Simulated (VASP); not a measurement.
# Ta3Ru2 (Amm2) in VASP: single point with PBE

Aim: the single point of Ta3Ru2 with PBE.

All numbers are computed with VASP 6.6.1; they aren't measurements. Logs are shortened: lines on timing, memory, paths and dates and some standing lists are left out, and cuts for length are marked.

## (1) The cell of the first run

The structure is orthorhombic, space group Amm2 (No. 38). The conventional cell has a = 22.209 Å, b = 3.175 Å, c = 4.691 Å, α = 90.00°, β = 90.00°, γ = 90.00°. Within 3.7 Å of Ta (site symmetry m) lie 14 Ta at 2.83 to 3.38 Å. Within 3.5 Å of Ta (site symmetry m) lie 4 Ru at 2.67 to 3.22 Å and 10 Ta at 2.83 to 3.38 Å. Within 3.5 Å of Ta (site symmetry m) lie 4 Ru at 2.67 to 3.18 Å and 10 Ta at 2.83 to 3.35 Å. Ru (site symmetry m) has 9 Ru at 2.62 to 3.17 Å and 4 Ta at 2.67 to 3.22 Å within 3.5 Å. Ru (site symmetry mm2) has 8 Ta at 2.67 to 3.18 Å and 6 Ru at 2.83 to 3.17 Å within 3.5 Å. Within 3.5 Å of Ru (site symmetry mm2) lie 12 Ru at 2.62 to 3.17 Å.

## (2) Single point, PBE, collinear spin, ferromagnetic start

Input file INCAR:

```
SYSTEM = Ta3Ru2
PREC = Accurate
ENCUT = 500
EDIFF = 1E-6
ISMEAR = 0
SIGMA = 0.1
LREAL = .False.
LASPH = .True.
NELM = 200
ALGO = Normal
ISIF = 2
LWAVE = .False.
LCHARG = .False.
ISPIN = 2
MAGMOM = 0 0 0 0 0 0 1 1 1 1
LORBIT = 11
LMAXMIX = 4
GGA = PE
NBANDS = 76
GGA_COMPAT = .False.
```

Input file KPOINTS:

```
Automatic mesh
0
Gamma
  1 6 6
  0 0 0
```

Input file POSCAR:

```
Ta3Ru2
1.0
   22.2090523625      0.0000000000      0.0000000000
    0.0000000000      1.5872739211      2.3454766990
    0.0000000000     -1.5872739211      2.3454766990
Ta Ru
6 4
Direct
    0.7042579846      0.2563742751      0.2563742751
    0.2957420154      0.2563742751      0.2563742751
    0.8118821878      0.7653735046      0.7653735046
    0.5966374333      0.7557601256      0.7557601256
    0.4033625667      0.7557601256      0.7557601256
    0.1881178122      0.7653735046      0.7653735046
    0.9083699585      0.2774113774      0.2774113774
    0.5000000000      0.2554884597      0.2554884597
    0.0916300415      0.2774113774      0.2774113774
    0.0000000000      0.6293354379      0.6293354379
```

Potentials or basis: VASP PAW PBE potentials, release 64 (Ta_pv, Ru_pv).

The run is started by

```console
$ cat potpaw_PBE.64/Ta_pv/POTCAR potpaw_PBE.64/Ru_pv/POTCAR > POTCAR
$ mpirun -np 1 vasp_std > vasp.out
```

OUTCAR:

```text
SYSTEM = Ta3Ru2
   PREC = Accurate
   ENCUT = 500
   EDIFF = 1E-6
   ISMEAR = 0
   LREAL = .False.
   LASPH = .True.
   NELM = 200
   ISIF = 2
   ISPIN = 2
   LORBIT = 11
   GGA = PE

 ion  position               nearest neighbor table
   1  0.704  0.256  0.256-   4 2.87   4 2.87   3 2.87   3 2.87   3 3.32   4 3.35   4 3.35   3 3.38

   2  0.296  0.256  0.256-   5 2.87   5 2.87   6 2.87   6 2.87   6 3.32   5 3.35   5 3.35   6 3.38

   3  0.812  0.765  0.765-   7 2.67   7 2.67   1 2.87   1 2.87   7 3.14   7 3.22   1 3.32   1 3.38

   4  0.597  0.756  0.756-   8 2.67   8 2.67   1 2.87   1 2.87   8 3.18   8 3.18   1 3.35   1 3.35

   5  0.403  0.756  0.756-   8 2.67   8 2.67   2 2.87   2 2.87   8 3.18   8 3.18   2 3.35   2 3.35

   6  0.188  0.765  0.765-   9 2.67   9 2.67   2 2.87   2 2.87   9 3.14   9 3.22   2 3.32   2 3.38

   7  0.908  0.277  0.277-  10 2.62   3 2.67   3 2.67  10 2.67  10 2.67   3 3.14   3 3.22
   8  0.500  0.255  0.255-   4 2.67   5 2.67   4 2.67   5 2.67   4 3.18   5 3.18   4 3.18   5 3.18

   9  0.092  0.277  0.277-  10 2.62   6 2.67   6 2.67  10 2.67  10 2.67   6 3.14   6 3.22
  10  0.000  0.629  0.629-   7 2.62   9 2.62   7 2.67   9 2.67   7 2.67   9 2.67

  LATTYP: Found a base centered orthorhombic cell.
 ALAT       =     3.1745478422
 B/A-ratio  =     1.4776760758
 C/A-ratio  =     6.9959734320

  Lattice vectors:

 A1 = (   0.0000000000,   1.5872739211,  -2.3454766990)
 A2 = (   0.0000000000,   1.5872739211,   2.3454766990)
 A3 = (  22.2090523625,   0.0000000000,   0.0000000000)

Analysis of symmetry for initial positions (statically):
=====================================================================
 Subroutine PRICEL returns:
 Original cell was already a primitive cell.

 Routine SETGRP: Setting up the symmetry group for a
 base centered orthorhombic supercell.

 Subroutine GETGRP returns: Found  4 space group operations
 (whereof  4 operations were pure point group operations)
 out of a pool of  8 trial point group operations.

The static configuration has the point symmetry C_2v.

Analysis of symmetry for dynamics (positions and initial velocities):
=====================================================================
 Subroutine PRICEL returns:
 Original cell was already a primitive cell.

 Routine SETGRP: Setting up the symmetry group for a
 base centered orthorhombic supercell.

 Subroutine GETGRP returns: Found  4 space group operations
 (whereof  4 operations were pure point group operations)
 out of a pool of  8 trial point group operations.

The dynamic configuration has the point symmetry C_2v.

[... 170 lines left out ...]
 cond. band min:       7.8205843192   @ k =   0.0000   0.1667   0.1667
 fundamental gap:      0.0125444007
 Fermi energy:         7.8081347938

 spin component 1

 k-point     1 :       0.0000    0.0000    0.0000
  band No.  band energies     occupation
      1     -35.4035      1.00000
      2     -35.0556      1.00000
      3     -35.0334      1.00000
      4     -34.8965      1.00000
      5     -34.8811      1.00000
      6     -34.8267      1.00000
[... 977 lines left out ...]
     72      11.9707      0.00000
     73      12.1713      0.00000
 Fermi energy:         7.8081347938

 spin component 2

 k-point     1 :       0.0000    0.0000    0.0000
  band No.  band energies     occupation
      1     -35.4018      1.00000
      2     -35.0787      1.00000
      3     -35.0293      1.00000
      4     -34.9347      1.00000
      5     -34.8919      1.00000
      6     -34.8184      1.00000
[... 977 lines left out ...]
     72      11.9649      0.00000
     73      12.1686      0.00000
 [bands above 73 left out]

------------------------ aborting loop because EDIFF is reached ----------------------------------------

  FORCE on cell =-STRESS in cart. coord.  units (eV):
  Direction    XX          YY          ZZ          XY          YZ          ZX
  --------------------------------------------------------------------------------------
  -------------------------------------------------------------------------------------
  Total       -0.3386511      0.4868566      1.3825093      0.0000000      0.0000000      0.0000000
  in kB       -3.2811040      4.7170302     13.3947805      0.0000000      0.0000000      0.0000000
  external PRESSURE =       4.9435689 kB  Pullay stress =       0.0000000 kB

 VOLUME and BASIS-vectors are now :
 -----------------------------------------------------------------------------
  energy-cutoff  :      500.00
  volume of cell :      165.36
      direct lattice vectors                 reciprocal lattice vectors
    22.209052362  0.000000000  0.000000000     0.045026685  0.000000000  0.000000000
     0.000000000  1.587273921  2.345476699     0.000000000  0.315005490  0.213176281
     0.000000000 -1.587273921  2.345476699     0.000000000 -0.315005490  0.213176281

 POSITION                                       TOTAL-FORCE (eV/Angst)
 -----------------------------------------------------------------------------------
     15.64090      0.00000      1.20264         0.067125      0.000000     -0.025708
      6.56815      0.00000      1.20264        -0.067125      0.000000     -0.025708
     18.03113      0.00000      3.59033        -0.028353      0.000000      0.057410
     13.25075      0.00000      3.54524        -0.034195      0.000000     -0.015350
      8.95830      0.00000      3.54524         0.034195      0.000000     -0.015350
      4.17792      0.00000      3.59033         0.028353      0.000000      0.057410
     20.17404      0.00000      1.30132         0.029987      0.000000      0.034166
     11.10453      0.00000      1.19848         0.000000      0.000000      0.001694
      2.03502      0.00000      1.30132        -0.029987      0.000000      0.034166
      0.00000      0.00000      2.95218         0.000000      0.000000     -0.102728
 -----------------------------------------------------------------------------------
    total drift:                                0.000000      0.000000     -0.000030

  FREE ENERGIE OF THE ION-ELECTRON SYSTEM (eV)
  ---------------------------------------------------
  free  energy   TOTEN  =      -107.8259071027 eV

  energy  without entropy=     -107.7793792643  energy(sigma->0) =     -107.80264318

 total charge

# of ion       s       p       d       tot
------------------------------------------
    1        0.376   6.191   2.374   8.940
    2        0.376   6.191   2.374   8.940
    3        0.381   6.193   2.374   8.948
    4        0.382   6.190   2.376   8.948
    5        0.382   6.190   2.376   8.948
    6        0.381   6.193   2.374   8.948
    7        0.376   6.256   5.939  12.571
    8        0.380   6.263   5.977  12.620
    9        0.376   6.256   5.939  12.571
   10        0.371   6.243   5.906  12.520
--------------------------------------------------
tot          3.782  62.165  38.007 103.954

 magnetization (x)

# of ion       s       p       d       tot
------------------------------------------
    1        0.000   0.000  -0.000  -0.000
    2        0.000   0.000  -0.000  -0.000
    3        0.000  -0.000  -0.000  -0.000
    4        0.000   0.000   0.001   0.002
    5        0.000   0.000   0.001   0.002
    6        0.000  -0.000  -0.000  -0.000
    7        0.000   0.000   0.008   0.008
    8       -0.000   0.000  -0.051  -0.051
    9        0.000   0.000   0.008   0.008
   10       -0.000   0.000  -0.001  -0.001
--------------------------------------------------
tot          0.000   0.001  -0.035  -0.033
```

OSZICAR:

```text
N       E                     dE             d eps       ncg     rms          rms(c)
DAV:   1     0.145190683275E+04    0.14519E+04   -0.67647E+04  3952   0.167E+03
DAV:   2    -0.379084049482E+02   -0.14898E+04   -0.14470E+04  4100   0.540E+02
DAV:   3    -0.112007370117E+03   -0.74099E+02   -0.69311E+02  4780   0.110E+02
[... 24 lines left out ...]
DAV:  28    -0.107825901250E+03    0.19156E-04   -0.95975E-05  4912   0.352E-02    0.147E-02
DAV:  29    -0.107825903530E+03   -0.22805E-05   -0.13134E-05  4048   0.122E-02    0.162E-02
DAV:  30    -0.107825904970E+03   -0.14399E-05   -0.31533E-06  3116   0.520E-03    0.152E-02
DAV:  31    -0.107825906244E+03   -0.12737E-05   -0.18838E-06  2628   0.344E-03    0.156E-02
DAV:  32    -0.107825907103E+03   -0.85863E-06   -0.74872E-07  2368   0.217E-03
   1 F= -.10782591E+03 E0= -.10780264E+03  d E =-.465278E-01  mag=    -0.0291
```

Wall time 28 min (1 thread of Intel Xeon 8259CL, shared host); peak memory 0.5 GiB.

What came out:

* Free energy: -107.8259 eV
* Pressure: 0.5 GPa
* Largest force: 0.103 eV/Å
* Band gap on the k mesh: zero (filled and empty bands overlap)
* Net moment: -0.03 μB per cell
* Site moments: Ta -0.00, +0.00 (each value once); Ru +0.01, -0.05, -0.00 (each value once) μB
* Valence electrons inside the program's atomic spheres: Ta 8.94, 8.95 (each value once); Ru 12.57, 12.62, 12.52 (each value once)

Forces in eV/Å, atoms in the order of the input:
```
Ta   0.067  0.000 -0.026
Ta  -0.067  0.000 -0.026
Ta  -0.028  0.000  0.057
Ta  -0.034  0.000 -0.015
Ta   0.034  0.000 -0.015
Ta   0.028  0.000  0.057
Ru   0.030  0.000  0.034
Ru   0.000  0.000  0.002
Ru  -0.030  0.000  0.034
Ru   0.000  0.000 -0.103
```

Caveat: the k points lie up to 0.40 Å⁻¹ apart, too coarse for converged energies and pressures of a metal; spin-orbit coupling is left out, which moves the levels of the heavy elements.
